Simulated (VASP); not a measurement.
# TaO2 (P4_2/mnm) in VASP: notebook

TaO2 is run at these levels: PBEsol; tasks: single point.

Program: VASP 6.6.1. These are calculated values, not measurements. Logs are shortened: lines on timing, memory, paths and dates and some standing lists are left out, and cuts for length are marked.

## (1) The cell of the first run

It takes space group P4_2/mnm (No. 136, tetragonal). The conventional cell has a = 5.333 Å, b = 5.333 Å, c = 2.457 Å, α = 90.00°, β = 90.00°, γ = 90.00°. Within 2.7 Å of Ta (site symmetry mmm) lie 6 O at 2.02 to 2.16 Å and 2 Ta at 2.46 Å. Within 2.7 Å of O (site symmetry m2m) lie 3 Ta at 2.02 to 2.16 Å and 2 O at 2.46 Å.

## (2) Single point, PBEsol

Contents of INCAR:

```
ALGO = Normal
EDIFF = 1E-7
ENCUT = 520
GGA = PS
ISIF = 2
ISMEAR = 0
LASPH = True
LCHARG = False
LREAL = False
LWAVE = False
NBANDS = 32
NELM = 80
PREC = Accurate
SIGMA = 0.15
```

Contents of KPOINTS:

```
k-points
0
Gamma
  12 12 18
```

Contents of POSCAR:

```
TaO2
1.0
    5.3332435903      0.0000000000      0.0000000000
    0.0000000000      5.3332435903      0.0000000000
    0.0000000000      0.0000000000      2.4567657661
Ta O
2 4
Direct
    0.0000000000      0.0000000000      0.5000000000
    0.5000000000      0.5000000000      0.0000000000
    0.7134360097      0.2865639903      0.5000000000
    0.2865639903      0.7134360097      0.5000000000
    0.2134360097      0.2134360097      0.0000000000
    0.7865639903      0.7865639903      0.0000000000
```

Potentials or basis: VASP PAW PBE potentials, release 64 (Ta_pv, O).

The run is started by

```bash
$ cat potpaw_PBE.64/Ta_pv/POTCAR potpaw_PBE.64/O/POTCAR > POTCAR
$ mpirun -np 1 vasp_std > vasp.out
```

OUTCAR:

```text
EDIFF = 1E-7
   ENCUT = 520
   GGA = PS
   ISIF = 2
   ISMEAR = 0
   LASPH = True
   LREAL = False
   NELM = 80
   PREC = Accurate

 ion  position               nearest neighbor table
   1  0.000  0.000  0.500-   5 2.02   6 2.02   5 2.02   6 2.02   3 2.16   4 2.16
   2  0.500  0.500  0.000-   3 2.02   4 2.02   3 2.02   4 2.02   5 2.16   6 2.16
   3  0.713  0.287  0.500-   2 2.02   2 2.02   1 2.16
   4  0.287  0.713  0.500-   2 2.02   2 2.02   1 2.16
   5  0.213  0.213  0.000-   1 2.02   1 2.02   2 2.16
   6  0.787  0.787  0.000-   1 2.02   1 2.02   2 2.16

  LATTYP: Found a simple tetragonal cell.
 ALAT       =     5.3332435903
 C/A-ratio  =     0.4606513324

  Lattice vectors:

 A1 = (   5.3332435903,   0.0000000000,   0.0000000000)
 A2 = (   0.0000000000,   5.3332435903,   0.0000000000)
 A3 = (   0.0000000000,   0.0000000000,   2.4567657661)

Analysis of symmetry for initial positions (statically):
=====================================================================
 Subroutine PRICEL returns:
 Original cell was already a primitive cell.

 Routine SETGRP: Setting up the symmetry group for a
 simple tetragonal supercell.

 Subroutine GETGRP returns: Found 16 space group operations
 (whereof  8 operations were pure point group operations)
 out of a pool of 16 trial point group operations.

The static configuration has the point symmetry D_2h.
 The point group associated with its full space group is D_4h.

Analysis of symmetry for dynamics (positions and initial velocities):
=====================================================================
 Subroutine PRICEL returns:
 Original cell was already a primitive cell.

 Routine SETGRP: Setting up the symmetry group for a
 simple tetragonal supercell.

 Subroutine GETGRP returns: Found 16 space group operations
 (whereof  8 operations were pure point group operations)
 out of a pool of 16 trial point group operations.

The dynamic configuration has the point symmetry D_2h.
 The point group associated with its full space group is D_4h.

 Subroutine INISYM returns: Found 16 space group operations
 (whereof  8 operations are pure point group operations),
 and found     1 'primitive' translations

----------------------------------------------------------------------------------------

                                     Primitive cell

  volume of cell :      69.8790

  direct lattice vectors                    reciprocal lattice vectors
     5.333243590  0.000000000  0.000000000     0.187503155  0.000000000  0.000000000
     0.000000000  5.333243590  0.000000000     0.000000000  0.187503155  0.000000000
     0.000000000  0.000000000  2.456765766     0.000000000  0.000000000  0.407039211

  length of vectors
     5.333243590  5.333243590  2.456765766     0.187503155  0.187503155  0.407039211

  position of ions in fractional coordinates (direct lattice)
     0.000000000  0.000000000  0.500000000
     0.500000000  0.500000000  0.000000000
     0.713436010  0.286563990  0.500000000
     0.286563990  0.713436010  0.500000000
     0.213436010  0.213436010  0.000000000
     0.786563990  0.786563990  0.000000000

  ion indices of the primitive-cell ions
   primitive index   ion index
                 1           1
                 2           2
                 3           3
                 4           4
                 5           5
                 6           6

----------------------------------------------------------------------------------------

 KPOINTS: k-points

Automatic generation of k-mesh.
 Grid dimensions read from file:
 generate k-points for:   12   12   18

 Generating k-lattice:

  Cartesian coordinates                     Fractional coordinates (reciprocal lattice)
     0.015625263  0.000000000  0.000000000     0.083333333  0.000000000  0.000000000
     0.000000000  0.015625263  0.000000000     0.000000000  0.083333333  0.000000000
     0.000000000  0.000000000  0.022613290     0.000000000  0.000000000  0.055555556

  Length of vectors
     0.015625263  0.015625263  0.022613290

  Shift w.r.t. Gamma in fractional coordinates (k-lattice)
     0.000000000  0.000000000  0.000000000

 Subroutine IBZKPT returns following result:
 ===========================================

 Found    280 irreducible k-points:

 Following reciprocal coordinates:
            Coordinates               Weight
  0.000000  0.000000  0.000000      1.000000
  0.083333  0.000000  0.000000      4.000000
  0.166667  0.000000  0.000000      4.000000
  0.250000  0.000000  0.000000      4.000000
  0.333333  0.000000  0.000000      4.000000
  0.416667  0.000000  0.000000      4.000000
[... 16 lines left out ...]
  0.333333  0.333333  0.000000      4.000000
  0.416667  0.333333  0.000000      8.000000
 [... further k-points ...]
   k-points           NKPTS =    280   k-points in BZ     NKDIM =    280   number of bands    NBANDS=     32
   number of dos      NEDOS =    301   number of ions     NIONS =      6
   total plane-waves  NPLWV =  28800
   dimension x,y,z NGX =    40 NGY =   40 NGZ =   18
   dimension x,y,z NGXF=    80 NGYF=   80 NGZF=   36
   ions per type =               2   4
   NGX,Y,Z   is equivalent  to a cutoff of  12.47, 12.47, 12.18 a.u.
   NGXF,Y,Z  is equivalent  to a cutoff of  24.94, 24.94, 24.36 a.u.
 SYSTEM =  unknown system
   PREC   = accura    normal or accurate (medium, high low for compatibility)
   ISTART =      0    job   : 0-new  1-cont  2-samecut
   ICHARG =      2    charge: 1-file 2-atom 10-const
   ISPIN  =      1    spin polarized calculation?
   LNONCOLLINEAR =      F non collinear calculations
   LSORBIT =      F    spin-orbit coupling
   LASPH  =      T    aspherical Exc in radial PAW
   ENCUT  =  520.0 eV  38.22 Ry    6.18 a.u.   9.92  9.92  4.57*2*pi/ulx,y,z
   NELM   =     80;   NELMIN=  2; NELMDL= -5     # of ELM steps
   EDIFF  = 0.1E-06   stopping-criterion for ELM
   LREAL  =      F    real-space projection
   EDIFFG = 0.1E-05   stopping-criterion for IOM
   NSW    =      0    number of steps for IOM
   IBRION =     -1    ionic relax: 0-MD 1-quasi-New 2-CG
   NFREE  =      0    steps in history (QN), initial steepest desc. (CG)
   ISIF   =      2    stress and relaxation
   ISYM   =      2    0-nonsym 1-usesym 2-fastsym
   POTIM  = 0.5000    time-step for ionic-motion
   TEBEG  =    0.0;   TEEND  =   0.0 temperature during run
   PSTRESS=    0.0 pullay stress
   NELECT =      46.0000    total number of electrons
   NUPDOWN=      -1.0000    fix difference up-down
   EMIN   =  10.00;   EMAX   =-10.00  energy-range for DOS
   EFERMI =   0.00;   METHOD = LEGACY
   ISMEAR =     0;   SIGMA  =   0.15  broadening in eV -4-tet -1-fermi 0-gaus
   EFERMI_NEDOS =   21; number of points for ismear=-14 and -15
   IALGO  =     38    algorithm
   IMIX   =      4    mixing-type and parameters
     AMIX     =   0.40;   BMIX     =  1.00
     AMIX_MAG =   1.60;   BMIX_MAG =  1.00
  volume/ion in A,a.u.               =      11.65        78.59
  Fermi-wavevector in a.u.,A,eV,Ry     =   1.424116  2.691188 27.594047  2.028105
  Thomas-Fermi vector in A             =   2.544641
   LORBIT       =      0    0 simple, 1 ext, 2 COOP (PROOUT), +10 PAW based schemes
   GGA     = PS    functional components
   LHFCALC =     F    Hartree Fock is set to
   AEXX    =    0.0000 exact exchange contribution
   IVDW    =     0    specifies the selected vdW correction
   LEPSILON=     F    determine dielectric tensor
   LRPA    =     F    only Hartree local field effects (RPA)
 non-spin polarized calculation
 Gauss-broadening in eV      SIGMA  =   0.15
  energy-cutoff  :      520.00
  volume of cell :       69.88
 maximum number of plane-waves:      1916
 NGX is ok and might be reduce to    40
   NGX = 19   NGY = 19   NGZ =  9

 number of electron      45.9999979 magnetization

 Free energy of the ion-electron system (eV)
  ---------------------------------------------------
  ext. energy  EPLUGINS =         0.00000000
  ---------------------------------------------------
  free energy    TOTEN  =       -58.93690986 eV

  energy without entropy =      -58.91727967  energy(sigma->0) =      -58.92709477

 E-fermi :   4.3206     XC(G=0): -11.6184

 val. band max:        4.3035474459   @ k =   0.2500   0.1667   0.4444
 cond. band min:       4.3211518424   @ k =   0.5000   0.1667   0.3889
 fundamental gap:      0.0176043965
 Fermi energy:         4.3206196245

 k-point     1 :       0.0000    0.0000    0.0000
  band No.  band energies     occupation
      1     -31.2679      2.00000
      2     -31.2679      2.00000
      3     -31.1329      2.00000
      4     -31.1329      2.00000
      5     -29.7084      2.00000
      6     -29.6985      2.00000
[... 24 lines left out ...]
     31      12.0975      0.00000
     32      12.0976      0.00000

 k-point     2 :       0.0833    0.0000    0.0000
  band No.  band energies     occupation
      1     -31.2660      2.00000
      2     -31.2660      2.00000
      3     -31.1350      2.00000
      4     -31.1349      2.00000
      5     -29.7083      2.00000
      6     -29.6986      2.00000
[... 24 lines left out ...]
     31      12.0764      0.00000
     32      12.0789      0.00000

 k-point     3 :       0.1667    0.0000    0.0000
  band No.  band energies     occupation
      1     -31.2605      2.00000
      2     -31.2602      2.00000
      3     -31.1411      2.00000
      4     -31.1408      2.00000
      5     -29.7078      2.00000
      6     -29.6991      2.00000
[... 24 lines left out ...]
     31      11.9360      0.00000
     32      12.0170      0.00000

 k-point     4 :       0.2500    0.0000    0.0000
  band No.  band energies     occupation
      1     -31.2518      2.00000
      2     -31.2514      2.00000
      3     -31.1504      2.00000
      4     -31.1500      2.00000
      5     -29.7070      2.00000
      6     -29.6999      2.00000
[... 654 lines left out ...]
     31      11.9297      0.00000
     32      11.9299      0.00000

 k-point    23 :       0.3333    0.3333    0.0000
  band No.  band energies     occupation
      1     -31.2725      2.00000
      2     -31.2446      2.00000
      3     -31.1580      2.00000
      4     -31.1291      2.00000
      5     -29.7047      2.00000
      6     -29.7022      2.00000
[... 24 lines left out ...]
     31      11.6454      0.00000
     32      11.8437      0.00000

 k-point    24 :       0.4167    0.3333    0.0000
  band No.  band energies     occupation
      1     -31.2711      2.00000
      2     -31.2563      2.00000
      3     -31.1461      2.00000
      4     -31.1307      2.00000
      5     -29.7041      2.00000
      6     -29.7028      2.00000
[... 24 lines left out ...]
     31      11.9285      0.00000
     32      11.9503      0.00000

 [... further k-points ...]

------------------------ aborting loop because EDIFF is reached ----------------------------------------

  FORCE on cell =-STRESS in cart. coord.  units (eV):
  Direction    XX          YY          ZZ          XY          YZ          ZX
  --------------------------------------------------------------------------------------
  -------------------------------------------------------------------------------------
  Total       -9.9468160     -9.9468160     32.8307624      0.0000000      0.0000000      0.0000000
  in kB     -228.0594510   -228.0594510    752.7399370      0.0000000      0.0000000      0.0000000
  external PRESSURE =      98.8736783 kB  Pullay stress =       0.0000000 kB

 VOLUME and BASIS-vectors are now :
 -----------------------------------------------------------------------------
  energy-cutoff  :      520.00
  volume of cell :       69.88
      direct lattice vectors                 reciprocal lattice vectors
     5.333243590  0.000000000  0.000000000     0.187503155  0.000000000  0.000000000
     0.000000000  5.333243590  0.000000000     0.000000000  0.187503155  0.000000000
     0.000000000  0.000000000  2.456765766     0.000000000  0.000000000  0.407039211

 POSITION                                       TOTAL-FORCE (eV/Angst)
 -----------------------------------------------------------------------------------
      0.00000      0.00000      1.22838         0.000000     -0.000000      0.000000
      2.66662      2.66662      0.00000         0.000000     -0.000000      0.000000
      3.80493      1.52832      1.22838         0.514513     -0.514513      0.000000
      1.52832      3.80493      1.22838        -0.514513      0.514513      0.000000
      1.13831      1.13831      0.00000         0.514513      0.514513      0.000000
      4.19494      4.19494      0.00000        -0.514513     -0.514513      0.000000
 -----------------------------------------------------------------------------------
    total drift:                                0.000000     -0.000000      0.000000

  FREE ENERGIE OF THE ION-ELECTRON SYSTEM (eV)
  ---------------------------------------------------
  free  energy   TOTEN  =       -58.9369098641 eV

  energy  without entropy=      -58.9172796745  energy(sigma->0) =      -58.92709477
```

Run time: 8.7 min. Hardware: 1 thread of Intel Xeon Platinum 8488C (Sapphire Rapids), shared host; peak memory 0.55 GiB.

Results:

| Quantity | Value |
| --- | --- |
| Free energy | -58.9369 eV |
| Pressure | 9.9 GPa |
| Largest force | 0.728 eV/Å |
| Band gap on the k mesh | zero (bands 23 and 24 overlap by 2.83 eV) |

Forces on the atoms (eV/Å):
```
Ta   0.000  0.000  0.000
Ta   0.000  0.000  0.000
O    0.515 -0.515  0.000
O   -0.515  0.515  0.000
O    0.515  0.515  0.000
O   -0.515 -0.515  0.000
```

Stress tensor (GPa, compression positive):
```
-22.81   0.00   0.00
  0.00 -22.81   0.00
  0.00   0.00  75.27
```

Levels at points of the mesh, in eV from the Fermi level:
| k point | band 21 | band 22 | band 23 | band 24 | band 25 | band 26 |
| --- | --- | --- | --- | --- | --- | --- |
| (0.00, 0.00, 0.00) | -2.85 | -2.79 | -1.58 | -1.24 | 1.48 | 4.35 |
| (0.50, 0.00, 0.00) | -1.95 | -1.95 | -1.54 | -1.54 | 3.13 | 3.13 |
| (0.50, 0.50, 0.00) | -2.83 | -2.83 | -1.40 | -1.40 | 3.57 | 3.57 |
| (0.00, 0.00, 0.50) | -3.52 | -3.52 | 0.57 | 0.57 | 2.34 | 2.34 |
| (0.50, 0.00, 0.50) | -2.92 | -2.92 | -0.45 | -0.45 | 2.58 | 2.58 |
| (0.50, 0.50, 0.50) | -3.07 | -3.07 | 0.14 | 0.14 | 2.09 | 2.09 |

Caveat: the stress differs along the axes, from -23 to 75 GPa; the PAW data sets were made with another functional, which shifts forces and pressure a little; spin-orbit coupling is left out, which moves the levels of the heavy elements.

## (3) Single point, PBEsol

Contents of INCAR:

```
ALGO = Normal ; EDIFF = 1E-6
ENCUT = 520 ; GGA = PS
ISIF = 2 ; ISMEAR = 0
LASPH = T ; LCHARG = F
LREAL = F ; LWAVE = F
NBANDS = 32 ; NELM = 60
PREC = Accurate ; SIGMA = 0.15
```

KPOINTS is that of step 2.

POSCAR, as its differences from that of step 2:

```diff
@@ -2,5 +2,5 @@
 1.0
-    5.3332435903      0.0000000000      0.0000000000
-    0.0000000000      5.3332435903      0.0000000000
-    0.0000000000      0.0000000000      2.4567657661
+    4.5363542826      0.0000000000      0.0000000000
+    0.0000000000      4.5363542826      0.0000000000
+    0.0000000000      0.0000000000      3.3957261727
 Ta O
```

Potentials or basis: VASP PAW PBE potentials, release 64 (Ta_pv, O).

The run is started by

```bash
$ cat potpaw_PBE.64/Ta_pv/POTCAR potpaw_PBE.64/O/POTCAR > POTCAR
$ mpirun -np 1 vasp_std > vasp.out
```

Wall time 9.8 min (1 thread of Intel Xeon Platinum 8488C (Sapphire Rapids), shared host); peak memory 0.56 GiB.

Results (log left out):

- Free energy: -59.4543 eV
- Pressure: 11.9 GPa
- Largest force: 3.880 eV/Å
- Band gap on the k mesh: zero (bands 23 and 24 overlap by 1.69 eV)

Forces on the atoms (eV/Å):
```
Ta   0.000  0.000  0.000
Ta   0.000  0.000  0.000
O   -2.744  2.744  0.000
O    2.744 -2.744  0.000
O   -2.744 -2.744  0.000
O    2.744  2.744  0.000
```

Stress tensor (GPa, compression positive):
```
 30.15   0.00   0.00
  0.00  30.15   0.00
  0.00   0.00 -24.68
```

Levels at points of the mesh, in eV from the Fermi level:
| k point | band 19 | band 20 | band 21 | band 22 | band 23 | band 24 | band 25 | band 26 | band 27 | band 28 |
| --- | --- | --- | --- | --- | --- | --- | --- | --- | --- | --- |
| (0.00, 0.00, 0.00) | -4.98 | -4.52 | -4.30 | -4.30 | -1.24 | -0.98 | 0.16 | 0.16 | 0.79 | 2.53 |
| (0.50, 0.00, 0.00) | -6.49 | -6.49 | -4.69 | -4.69 | -0.47 | -0.47 | 1.62 | 1.62 | 1.85 | 1.85 |
| (0.50, 0.50, 0.00) | -5.63 | -5.63 | -4.66 | -4.66 | -0.90 | -0.90 | 0.36 | 0.36 | 2.02 | 2.02 |
| (0.00, 0.00, 0.50) | -5.69 | -5.69 | -4.89 | -4.89 | 0.46 | 0.46 | 1.78 | 1.78 | 1.99 | 1.99 |
| (0.50, 0.00, 0.50) | -5.78 | -5.78 | -4.93 | -4.93 | -0.28 | -0.28 | 0.81 | 0.81 | 2.44 | 2.44 |
| (0.50, 0.50, 0.50) | -5.61 | -5.61 | -4.55 | -4.55 | 0.71 | 0.71 | 1.08 | 1.08 | 1.41 | 1.41 |

Caveat: the stress differs along the axes, from -25 to 30 GPa; the PAW data sets were made with another functional, which shifts forces and pressure a little; spin-orbit coupling is left out, which moves the levels of the heavy elements.
